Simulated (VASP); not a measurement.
# Hf6TaO16 (a cell with a defect) in VASP: notebook, part 2 of 2

VASP 6.6.1. The steps go on from the part before.

## (4) Single point, PBE

Contents of INCAR:

```
PREC     = Accurate       # precision mode
ENCUT    = 520            # plane-wave cutoff, eV
EDIFF    = 1E-6           # SCF threshold, eV
ISMEAR   = -1             # smearing method
SIGMA    = 0.01           # smearing width, eV
LREAL    = F              # projectors in reciprocal space
LASPH    = T              # aspherical terms in the spheres
NELM     = 120            # most SCF steps
ALGO     = Normal         # electronic algorithm
ISIF     = 2              # what is computed and relaxed
LWAVE    = F              # write WAVECAR
LCHARG   = F              # write CHGCAR
GGA      = PE             # functional
NBANDS   = 100            # bands
NELECT   = 170.0        
GGA_COMPAT= F
```

Contents of KPOINTS:

```
Automatic mesh
0
Gamma
  1 1 1
  0.25 0.25 0.25
```

Contents of POSCAR:

```
Hf6TaO16
1.0
   -0.8929106200      5.2124939800      5.2775973300
    4.2687115500      0.0000000000      5.2725637200
    5.1616221700      5.2124939800     -0.0050336100
Hf Ta O
6 1 16
Direct
    0.4508909058      0.2710054762      0.0260811558
    0.9461344809      0.7648793850      0.5125756930
    0.0161975514      0.7799581176      0.9470396282
    0.0804336439      0.2271050168      0.4915073524
    0.5564389457      0.7436196255      0.9767449832
    0.9828081852      0.2271945776      0.0655078457
    0.5069914555      0.6997622767      0.5411513377
    0.1491583597      0.8309074816      0.6201121691
    0.6540809948      0.3586144449      0.0714444474
    0.1055769720      0.4215695243      0.1368649387
    0.6109901750      0.8632957945      0.6449053761
    0.3392336123      0.6731538192      0.9313021476
    0.9146044636      0.1305076107      0.3889392961
    0.3914014437      0.0585895507      0.3568718425
    0.9030790753      0.5898582652      0.8653839743
    0.3046028302      0.0385823782      0.0339976567
    0.8048020122      0.5153091928      0.5345081197
    0.0472920882      0.1254755422      0.8076489472
    0.5700452848      0.6538075709      0.2861864954
    0.1801157052      0.4859375488      0.4525290542
    0.7005683242      0.9879767042      0.9334540906
    0.4450086266      0.4195762314      0.7161370790
    0.9335925158      0.8895377582      0.2002299928
```

Potentials or basis: VASP PAW PBE potentials, release 64 (Hf_pv, Ta_pv, O).

On the command line:

```console
cat potpaw_PBE.64/Hf_pv/POTCAR potpaw_PBE.64/Ta_pv/POTCAR potpaw_PBE.64/O/POTCAR > POTCAR
mpirun -np 1 vasp_std > vasp.out
```

OUTCAR:

```text
PREC = Accurate
   ENCUT = 520
   EDIFF = 1E-6
   ISMEAR = -1
   LREAL = F
   LASPH = T
   NELM = 120
   ISIF = 2
   GGA = PE
   NELECT = 170.0

 ion  position               nearest neighbor table
   1  0.451  0.271  0.026-  22 2.05   9 2.05  21 2.08  14 2.19  10 2.21  16 2.28  12 2.29   4 3.39
                             5 3.43   3 3.46   7 3.47   5 3.49   6 3.53
   2  0.946  0.765  0.513-  20 1.95  23 2.09  11 2.16  13 2.16   8 2.25  15 2.27  17 2.31   4 3.35
                             6 3.41   7 3.42   5 3.45   3 3.49   4 3.65
   3  0.016  0.780  0.947-  23 2.06  21 2.12   8 2.12  10 2.13  12 2.13  18 2.19  15 2.21   6 3.39
                             4 3.42   1 3.46   5 3.47   2 3.49   6 3.56   7 3.63
   4  0.080  0.227  0.492-  18 2.05  14 2.07  20 2.08  17 2.09  13 2.12   8 2.29  10 2.31   2 3.35
                             1 3.39   3 3.42   7 3.48   6 3.49   2 3.65
   5  0.556  0.744  0.977-  16 2.06  12 2.07  19 2.11  11 2.12   9 2.20  15 2.22  21 2.23   1 3.43
                             2 3.45   6 3.46   3 3.47   1 3.49   7 3.51
   6  0.983  0.227  0.066-  13 2.07  16 2.09  18 2.09  15 2.17   9 2.17  23 2.20  10 2.24   3 3.39
                             2 3.41   5 3.46   4 3.49   1 3.53   3 3.56
   7  0.507  0.700  0.541-  19 1.86  22 1.91  17 1.96  11 2.11  14 2.13   8 2.28  12 2.57   2 3.42
[... 337 lines left out ...]
      6     -27.4947      2.00000
[... 89 lines left out ...]
     96       7.8801      0.00000
     97       8.1804      0.00000
 [bands above 97 left out]

------------------------ aborting loop because EDIFF is reached ----------------------------------------

  FORCE on cell =-STRESS in cart. coord.  units (eV):
  Direction    XX          YY          ZZ          XY          YZ          ZX
  --------------------------------------------------------------------------------------
  -------------------------------------------------------------------------------------
  Total       19.9931734     20.4205433     15.9360235     -0.9600877      0.0678660     -2.2920005
  in kB      112.8147675    115.2262720     89.9216320     -5.4174525      0.3829450    -12.9329897
  external PRESSURE =     105.9875572 kB  Pullay stress =       0.0000000 kB

 VOLUME and BASIS-vectors are now :
 -----------------------------------------------------------------------------
  energy-cutoff  :      520.00
  volume of cell :      283.94
      direct lattice vectors                 reciprocal lattice vectors
    -0.892910620  5.212493980  5.277597330    -0.096792351  0.095923372  0.078363895
     4.268711550  0.000000000  5.272563720     0.096977163 -0.095923372  0.111147536
     5.161622170  5.212493980 -0.005033610     0.096792351  0.095923372 -0.078363895

 POSITION                                       TOTAL-FORCE (eV/Angst)
 -----------------------------------------------------------------------------------
      0.88886      2.48621      3.80838         0.073018     -0.164963     -0.067134
      5.06596      7.60352      9.02361        -0.056357     -0.068712     -0.033807
      8.20321      5.02087      4.19310        -0.005737      0.022371      0.060248
      3.43460      2.98124      1.61945         0.092641      0.025901      0.023648
      7.71904      7.99171      6.85253         0.000763     -0.033261     -0.173845
      0.43040      5.46434      6.38443         0.051235      0.026887     -0.124073
[... 15 lines left out ...]
      5.09013      6.05247      4.55721        -0.043705      0.274205     -0.114484
      3.99708      5.91004      9.61626        -0.086957      0.141777      0.043227
 -----------------------------------------------------------------------------------
    total drift:                                0.000094      0.000708      0.000520

  FREE ENERGIE OF THE ION-ELECTRON SYSTEM (eV)
  ---------------------------------------------------
  free  energy   TOTEN  =      -213.9641602205 eV

  energy  without entropy=     -213.9641602205  energy(sigma->0) =     -213.96416022
```

OSZICAR:

```text
N       E                     dE             d eps       ncg     rms          rms(c)
DAV:   1     0.130085861197E+04    0.13009E+04   -0.96596E+04   400   0.169E+03
DAV:   2    -0.161870327991E+03   -0.14627E+04   -0.14266E+04   504   0.447E+02
DAV:   3    -0.257433014220E+03   -0.95563E+02   -0.95052E+02   448   0.108E+02
DAV:   4    -0.259481867546E+03   -0.20489E+01   -0.20425E+01   480   0.165E+01
DAV:   5    -0.259532969098E+03   -0.51102E-01   -0.51026E-01   472   0.239E+00    0.138E+02
DAV:   6    -0.214625618009E+03    0.44907E+02   -0.26890E+02   432   0.493E+01    0.115E+02
DAV:   7    -0.214092556876E+03    0.53306E+00   -0.16180E+01   472   0.146E+01    0.706E+01
DAV:   8    -0.214115521665E+03   -0.22965E-01   -0.22056E+00   504   0.626E+00    0.179E+01
DAV:   9    -0.213963841437E+03    0.15168E+00   -0.66720E-01   472   0.327E+00    0.347E+00
DAV:  10    -0.213963412974E+03    0.42846E-03   -0.58565E-02   480   0.897E-01    0.115E+00
DAV:  11    -0.213963506992E+03   -0.94018E-04   -0.12431E-02   472   0.446E-01    0.239E-01
DAV:  12    -0.213963898865E+03   -0.39187E-03   -0.16108E-03   552   0.179E-01    0.100E-01
DAV:  13    -0.213964077480E+03   -0.17862E-03   -0.26043E-04   472   0.668E-02    0.485E-02
DAV:  14    -0.213964151431E+03   -0.73951E-04   -0.85639E-05   448   0.335E-02    0.288E-02
DAV:  15    -0.213964157184E+03   -0.57530E-05   -0.12023E-05   504   0.146E-02    0.117E-02
DAV:  16    -0.213964159563E+03   -0.23791E-05   -0.33553E-06   408   0.757E-03    0.573E-03
DAV:  17    -0.213964160220E+03   -0.65757E-06   -0.13292E-06   280   0.480E-03
   1 F= -.21396416E+03 E0= -.21396416E+03  d E =-.101307E-14
```

stdout:

```text
POSCAR found type information on POSCAR HfTaO
 POSCAR found :  3 types and      23 ions
 scaLAPACK will be used
 -----------------------------------------------------------------------------
|                                                                             |
|                                                                             |
|     You have a (more or less) 'large supercell' and for larger cells it     |
|     might be more efficient to use real-space projection operators.         |
|     Therefore, try LREAL= Auto in the INCAR file.                           |
|     Mind: For very accurate calculation, you might also keep the            |
|     reciprocal projection scheme (i.e. LREAL=.FALSE.).                      |
|                                                                             |
 -----------------------------------------------------------------------------

 LDA part: xc-table for (Slater+PW92), standard interpolation
 POSCAR, INCAR and KPOINTS ok, starting setup
 FFT: planning ... GRIDC
 FFT: planning ... GRID_SOFT
 FFT: planning ... GRID
 WAVECAR not read
 entering main loop
 the old and the new charge density differ
 old charge density:   167.00000 new  170.00000
    0.138E+02
```

It took 3.2 min on 1 thread of Intel Xeon 8259CL, shared host; peak memory 0.42 GiB.

What came out:

```
Free energy   : -213.9642 eV
Largest force : 0.438 eV/Å
```

Forces in eV/Å, atoms in the order of the input:
```
Hf   0.073 -0.165 -0.067
Hf  -0.056 -0.069 -0.034
Hf  -0.006  0.022  0.060
Hf   0.093  0.026  0.024
Hf   0.001 -0.033 -0.174
Hf   0.051  0.027 -0.124
Ta   0.214 -0.094 -0.044
O    0.100 -0.061 -0.109
O   -0.147 -0.046  0.074
O   -0.097  0.006  0.066
O   -0.004  0.227  0.065
O    0.166  0.083 -0.050
O   -0.109  0.044  0.086
O    0.093 -0.104  0.125
O    0.107  0.008 -0.022
O   -0.030  0.065  0.030
O   -0.051  0.195  0.108
O   -0.028 -0.095  0.021
O   -0.259 -0.318  0.155
O    0.032 -0.133 -0.106
O   -0.013 -0.002 -0.013
O   -0.044  0.274 -0.114
O   -0.087  0.142  0.043
```

Caveat: the k points lie up to 1.11 Å⁻¹ apart; the cell carries a net charge on a neutralising background, which shifts energy and pressure; the cell is charged against a uniform background, so pressure and absolute levels hang on convention.
